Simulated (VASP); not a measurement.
# Ga3Sn (Fm-3m) in VASP: a series of runs

Runs on Ga3Sn. Level: LDA. Tasks: single point.

Everything below comes from runs of VASP 6.6.1. Logs are shortened: lines on timing, memory, paths and dates and some standing lists are left out, and cuts for length are marked.

### Step 1. The cell of the first run

The structure is cubic, space group Fm-3m (No. 225). Conventional cell: a = 7.024 Å, b = 7.024 Å, c = 7.024 Å, α = 90.00°, β = 90.00°, γ = 90.00°. Within 4.0 Å of Ga (site symmetry -43m) lie 10 Ga at 3.04 to 3.51 Å and 4 Sn at 3.04 Å. Within 4.0 Å of Ga (site symmetry m-3m) lie 8 Ga at 3.04 Å and 6 Sn at 3.51 Å. Sn (site symmetry m-3m) has 14 Ga at 3.04 to 3.51 Å within 4.0 Å.

### Step 2. Single point, LDA

INCAR reads:

```
SYSTEM = Ga3Sn
PREC = Accurate
ENCUT = 520
EDIFF = 1E-6
ISMEAR = 1
SIGMA = 0.05
LREAL = .FALSE.
LASPH = .TRUE.
NELM = 100
ALGO = Normal
ISIF = 2
LWAVE = .FALSE.
LCHARG = .TRUE.
LELF = .TRUE.
LVHAR = .TRUE.
NBANDS = 34
```

KPOINTS reads:

```
Automatic mesh
0
G
  6 6 6
  0 0 0
```

POSCAR reads:

```
Ga3Sn
1.0
    0.0000000000      3.5122487841      3.5122487841
    3.5122487841      0.0000000000      3.5122487841
    3.5122487841      3.5122487841      0.0000000000
Ga Sn
3 1
Direct
    0.2500000000      0.2500000000      0.2500000000
    0.7500000000      0.7500000000      0.7500000000
    0.5000000000      0.5000000000      0.5000000000
    0.0000000000      0.0000000000      0.0000000000
```

Potentials or basis: VASP PAW LDA potentials, release 64 (Ga_d, Sn_d).

On the command line:

```bash
$ cat potpaw_LDA.64/Ga_d/POTCAR potpaw_LDA.64/Sn_d/POTCAR > POTCAR
$ mpirun -np 1 vasp_std > vasp.out
```

OUTCAR:

```text
SYSTEM = Ga3Sn
   PREC = Accurate
   ENCUT = 520
   EDIFF = 1E-6
   ISMEAR = 1
   LREAL = .FALSE.
   LASPH = .TRUE.
   NELM = 100
   ISIF = 2

 ion  position               nearest neighbor table
   1  0.250  0.250  0.250-   4 3.04   4 3.04   4 3.04   4 3.04
   2  0.750  0.750  0.750-   4 3.04   4 3.04   4 3.04   4 3.04
   3  0.500  0.500  0.500-
   4  0.000  0.000  0.000-   2 3.04   2 3.04   2 3.04   1 3.04   1 3.04   1 3.04   2 3.04   1 3.04

  LATTYP: Found a face centered cubic cell.
 ALAT       =     7.0244975682

  Lattice vectors:

 A1 = (   0.0000000000,   3.5122487841,   3.5122487841)
 A2 = (   3.5122487841,   0.0000000000,   3.5122487841)
 A3 = (   3.5122487841,   3.5122487841,   0.0000000000)

Analysis of symmetry for initial positions (statically):
=====================================================================
 Subroutine PRICEL returns:
 Original cell was already a primitive cell.

 Routine SETGRP: Setting up the symmetry group for a
 face centered cubic supercell.

 Subroutine GETGRP returns: Found 48 space group operations
 (whereof 48 operations were pure point group operations)
 out of a pool of 48 trial point group operations.

The static configuration has the point symmetry O_h .

Analysis of symmetry for dynamics (positions and initial velocities):
=====================================================================
 Subroutine PRICEL returns:
 Original cell was already a primitive cell.

 Routine SETGRP: Setting up the symmetry group for a
 face centered cubic supercell.

 Subroutine GETGRP returns: Found 48 space group operations
 (whereof 48 operations were pure point group operations)
 out of a pool of 48 trial point group operations.

The dynamic configuration has the point symmetry O_h .

 Subroutine INISYM returns: Found 48 space group operations
 (whereof 48 operations are pure point group operations),
 and found     1 'primitive' translations

----------------------------------------------------------------------------------------

                                     Primitive cell

  volume of cell :      86.6534

  direct lattice vectors                    reciprocal lattice vectors
     0.000000000  3.512248784  3.512248784    -0.142358936  0.142358936  0.142358936
     3.512248784  0.000000000  3.512248784     0.142358936 -0.142358936  0.142358936
     3.512248784  3.512248784  0.000000000     0.142358936  0.142358936 -0.142358936

  length of vectors
     4.967069865  4.967069865  4.967069865     0.246572910  0.246572910  0.246572910

  position of ions in fractional coordinates (direct lattice)
     0.250000000  0.250000000  0.250000000
     0.750000000  0.750000000  0.750000000
     0.500000000  0.500000000  0.500000000
     0.000000000  0.000000000  0.000000000

  ion indices of the primitive-cell ions
   primitive index   ion index
                 1           1
                 2           2
                 3           3
                 4           4

----------------------------------------------------------------------------------------

 KPOINTS: Automatic mesh

Automatic generation of k-mesh.
 Grid dimensions read from file:
 generate k-points for:    6    6    6

 Generating k-lattice:

  Cartesian coordinates                     Fractional coordinates (reciprocal lattice)
    -0.023726489  0.023726489  0.023726489     0.166666667  0.000000000  0.000000000
     0.023726489 -0.023726489  0.023726489     0.000000000  0.166666667  0.000000000
     0.023726489  0.023726489 -0.023726489     0.000000000  0.000000000  0.166666667

  Length of vectors
     0.041095485  0.041095485  0.041095485

  Shift w.r.t. Gamma in fractional coordinates (k-lattice)
     0.000000000  0.000000000  0.000000000

 Subroutine IBZKPT returns following result:
 ===========================================

 Found     16 irreducible k-points:

 Following reciprocal coordinates:
            Coordinates               Weight
  0.000000  0.000000  0.000000      1.000000
  0.166667  0.000000  0.000000      8.000000
  0.333333  0.000000  0.000000      8.000000
  0.500000  0.000000  0.000000      4.000000
  0.166667  0.166667  0.000000      6.000000
  0.333333  0.166667  0.000000     24.000000
[... 8 lines left out ...]
 -0.333333  0.333333  0.166667     24.000000
 -0.333333  0.500000  0.166667     12.000000
   k-points           NKPTS =     16   k-points in BZ     NKDIM =     16   number of bands    NBANDS=     34
   number of dos      NEDOS =    301   number of ions     NIONS =      4
   total plane-waves  NPLWV =  64000
   dimension x,y,z NGX =    40 NGY =   40 NGZ =   40
   dimension x,y,z NGXF=    80 NGYF=   80 NGZF=   80
   ions per type =               3   1
   NGX,Y,Z   is equivalent  to a cutoff of  13.39, 13.39, 13.39 a.u.
   NGXF,Y,Z  is equivalent  to a cutoff of  26.78, 26.78, 26.78 a.u.
 SYSTEM =  Ga3Sn
   PREC   = accura    normal or accurate (medium, high low for compatibility)
   ISTART =      0    job   : 0-new  1-cont  2-samecut
   ICHARG =      2    charge: 1-file 2-atom 10-const
   ISPIN  =      1    spin polarized calculation?
   LNONCOLLINEAR =      F non collinear calculations
   LSORBIT =      F    spin-orbit coupling
   LASPH  =      T    aspherical Exc in radial PAW
   ENCUT  =  520.0 eV  38.22 Ry    6.18 a.u.   9.24  9.24  9.24*2*pi/ulx,y,z
   NELM   =    100;   NELMIN=  2; NELMDL= -5     # of ELM steps
   EDIFF  = 0.1E-05   stopping-criterion for ELM
   LREAL  =      F    real-space projection
   EDIFFG = 0.1E-04   stopping-criterion for IOM
   NSW    =      0    number of steps for IOM
   IBRION =     -1    ionic relax: 0-MD 1-quasi-New 2-CG
   NFREE  =      0    steps in history (QN), initial steepest desc. (CG)
   ISIF   =      2    stress and relaxation
   ISYM   =      2    0-nonsym 1-usesym 2-fastsym
   POTIM  = 0.5000    time-step for ionic-motion
   TEBEG  =    0.0;   TEEND  =   0.0 temperature during run
   PSTRESS=    0.0 pullay stress
   NELECT =      53.0000    total number of electrons
   NUPDOWN=      -1.0000    fix difference up-down
   EMIN   =  10.00;   EMAX   =-10.00  energy-range for DOS
   EFERMI =   0.00;   METHOD = LEGACY
   ISMEAR =     1;   SIGMA  =   0.05  broadening in eV -4-tet -1-fermi 0-gaus
   EFERMI_NEDOS =   21; number of points for ismear=-14 and -15
   IALGO  =     38    algorithm
   IMIX   =      4    mixing-type and parameters
     AMIX     =   0.40;   BMIX     =  1.00
     AMIX_MAG =   1.60;   BMIX_MAG =  1.00
  volume/ion in A,a.u.               =      21.66       146.19
  Fermi-wavevector in a.u.,A,eV,Ry     =   1.389648  2.626054 26.274509  1.931122
  Thomas-Fermi vector in A             =   2.513659
   LORBIT       =      0    0 simple, 1 ext, 2 COOP (PROOUT), +10 PAW based schemes
   GGA     = CA    functional components
   LHFCALC =     F    Hartree Fock is set to
   AEXX    =    0.0000 exact exchange contribution
   IVDW    =     0    specifies the selected vdW correction
   LEPSILON=     F    determine dielectric tensor
   LRPA    =     F    only Hartree local field effects (RPA)
 non-spin polarized calculation
 Methfessel and Paxton  Order N= 1 SIGMA  =   0.05
  energy-cutoff  :      520.00
  volume of cell :       86.65
 maximum number of plane-waves:      2357
 NGX is ok and might be reduce to    40
   NGX = 19   NGY = 19   NGZ = 19

 number of electron      53.0000023 magnetization

 Free energy of the ion-electron system (eV)
  ---------------------------------------------------
  ext. energy  EPLUGINS =         0.00000000
  ---------------------------------------------------
  free energy    TOTEN  =       -14.87347224 eV

  energy without entropy =      -14.87226143  energy(sigma->0) =      -14.87306864

 E-fermi :   6.0183     XC(G=0): -10.9312

 val. band max:        5.9915954742   @ k =   0.3333   0.1667   0.0000
 cond. band min:       6.0288529903   @ k =  -0.1667   0.1667   0.0000
 fundamental gap:      0.0372575162
 Fermi energy:         6.0183358945

 k-point     1 :       0.0000    0.0000    0.0000
  band No.  band energies     occupation
      1     -15.5180      2.00000
      2     -15.5180      2.00000
      3     -15.5180      2.00000
      4     -15.4991      2.00000
      5     -15.4991      2.00000
      6      -9.2054      2.00000
[... 26 lines left out ...]
     33       6.8421     -0.00000
     34      11.0539      0.00000

 k-point     2 :       0.1667    0.0000    0.0000
  band No.  band energies     occupation
      1     -15.5181      2.00000
      2     -15.5175      2.00000
      3     -15.5175      2.00000
      4     -15.4990      2.00000
      5     -15.4990      2.00000
      6      -9.1989      2.00000
[... 26 lines left out ...]
     33       8.7214      0.00000
     34      12.1350      0.00000

 k-point     3 :       0.3333    0.0000    0.0000
  band No.  band energies     occupation
      1     -15.5182      2.00000
      2     -15.5165      2.00000
      3     -15.5165      2.00000
      4     -15.4986      2.00000
      5     -15.4986      2.00000
      6      -9.2052      2.00000
[... 26 lines left out ...]
     33      11.5287      0.00000
     34      11.8625      0.00000

 k-point     4 :       0.5000    0.0000    0.0000
  band No.  band energies     occupation
      1     -15.5182      2.00000
      2     -15.5161      2.00000
      3     -15.5161      2.00000
      4     -15.4984      2.00000
      5     -15.4984      2.00000
      6      -9.2101      2.00000
[... 26 lines left out ...]
     33      10.8780      0.00000
     34      10.8780      0.00000

 k-point     5 :       0.1667    0.1667    0.0000
  band No.  band energies     occupation
      1     -15.5188      2.00000
      2     -15.5170      2.00000
      3     -15.5170      2.00000
      4     -15.4994      2.00000
      5     -15.4985      2.00000
      6      -9.2005      2.00000
[... 325 lines left out ...]
 k-point    14 :       0.5000    0.3333    0.1667
  band No.  band energies     occupation
      1     -15.5188      2.00000
      2     -15.5160      2.00000
      3     -15.5150      2.00000
      4     -15.4996      2.00000
      5     -15.4977      2.00000
      6      -9.2152      2.00000
[... 26 lines left out ...]
     33      12.3790      0.00000
     34      12.4878      0.00000

 k-point    15 :      -0.3333    0.3333    0.1667
  band No.  band energies     occupation
      1     -15.5175      2.00000
      2     -15.5171      2.00000
      3     -15.5145      2.00000
      4     -15.4995      2.00000
      5     -15.4977      2.00000
      6      -9.2090      2.00000
[... 26 lines left out ...]
     33      12.5228      0.00000
     34      12.6771      0.00000

 k-point    16 :      -0.3333    0.5000    0.1667
  band No.  band energies     occupation
      1     -15.5192      2.00000
      2     -15.5156      2.00000
      3     -15.5138      2.00000
      4     -15.5001      2.00000
      5     -15.4972      2.00000
      6      -9.2092      2.00000
[... 26 lines left out ...]
     33      11.7894      0.00000
     34      11.9137      0.00000

------------------------ aborting loop because EDIFF is reached ----------------------------------------

  FORCE on cell =-STRESS in cart. coord.  units (eV):
  Direction    XX          YY          ZZ          XY          YZ          ZX
  --------------------------------------------------------------------------------------
  -------------------------------------------------------------------------------------
  Total       -2.5897093     -2.5897093     -2.5897093      0.0000000      0.0000000     -0.0000000
  in kB      -47.8823868    -47.8823868    -47.8823868      0.0000000      0.0000000     -0.0000000
  external PRESSURE =     -47.8823868 kB  Pullay stress =       0.0000000 kB

 VOLUME and BASIS-vectors are now :
 -----------------------------------------------------------------------------
  energy-cutoff  :      520.00
  volume of cell :       86.65
      direct lattice vectors                 reciprocal lattice vectors
     0.000000000  3.512248784  3.512248784    -0.142358936  0.142358936  0.142358936
     3.512248784  0.000000000  3.512248784     0.142358936 -0.142358936  0.142358936
     3.512248784  3.512248784  0.000000000     0.142358936  0.142358936 -0.142358936

 POSITION                                       TOTAL-FORCE (eV/Angst)
 -----------------------------------------------------------------------------------
      1.75612      1.75612      1.75612         0.000000      0.000000      0.000000
      5.26837      5.26837      5.26837        -0.000000     -0.000000     -0.000000
      3.51225      3.51225      3.51225         0.000000      0.000000     -0.000000
      0.00000      0.00000      0.00000         0.000000      0.000000     -0.000000
 -----------------------------------------------------------------------------------
    total drift:                               -0.000000     -0.000000      0.000000

  FREE ENERGIE OF THE ION-ELECTRON SYSTEM (eV)
  ---------------------------------------------------
  free  energy   TOTEN  =       -14.8734722419 eV

  energy  without entropy=      -14.8722614285  energy(sigma->0) =      -14.87306864
```

Wall time 86 s (1 thread of Intel Xeon Platinum 8375C at 2.90GHz (Ice Lake), shared host); peak memory 0.22 GiB.

Results:

| Item | Value |
| --- | --- |
| Free energy | -14.8735 eV |
| Pressure | -4.8 GPa |
| Band gap on the k mesh | zero (an odd number of electrons rules out a gap without spin polarisation) |

Caveat: the cell stands under tension; spin-orbit coupling is left out, which moves the levels of the heavy elements.

(Continued in part 2 of 2.)
